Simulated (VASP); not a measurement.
LaIn: single point with PBEsol

Crystal: LaIn.

```xyz
2
Lattice="3.9541 0.0000 0.0000 0.0000 3.9541 0.0000 0.0000 0.0000 3.9541" Properties=species:S:1:pos:R:3 pbc="T T T"
La    1.9770    1.9770    1.9770
In    0.0000    0.0000    0.0000
```

The cell comes from a database or a generator and needn't be the stable form of this composition.

```json
{
  "Program": "VASP 6.6.1",
  "Task": "single point",
  "Functional": "PBEsol",
  "Potentials or basis": "VASP PAW PBE potentials, release 64 (La, In_d)",
  "Cutoff": "520 eV",
  "k mesh": "7 × 7 × 7",
  "Occupations": "fermi-dirac, width 0.15 eV",
  "Spin": "no spin polarisation"
}
```

* Pressure: -2.1 GPa
* Band gap on the k mesh: none (metal or under the smearing width)

Levels at points of the mesh, in eV from the Fermi level:
```tsv
k point	band 8	band 9	band 10	band 11	band 12	band 13	band 14	band 15	band 16	band 17
(0.00, 0.00, 0.00)	-14.11	-14.11	-7.00	-0.49	-0.49	1.45	1.45	1.45	1.78	1.78
```

It took 51 s on 1 thread of Intel(R) Xeon(R) 6975P-C (Granite Rapids) (shared host), peak memory 0.19 GiB.

Caveat: the PAW data sets were made with another functional, which shifts forces and pressure a little. The run has no spin-orbit coupling, so splittings on La are missing.
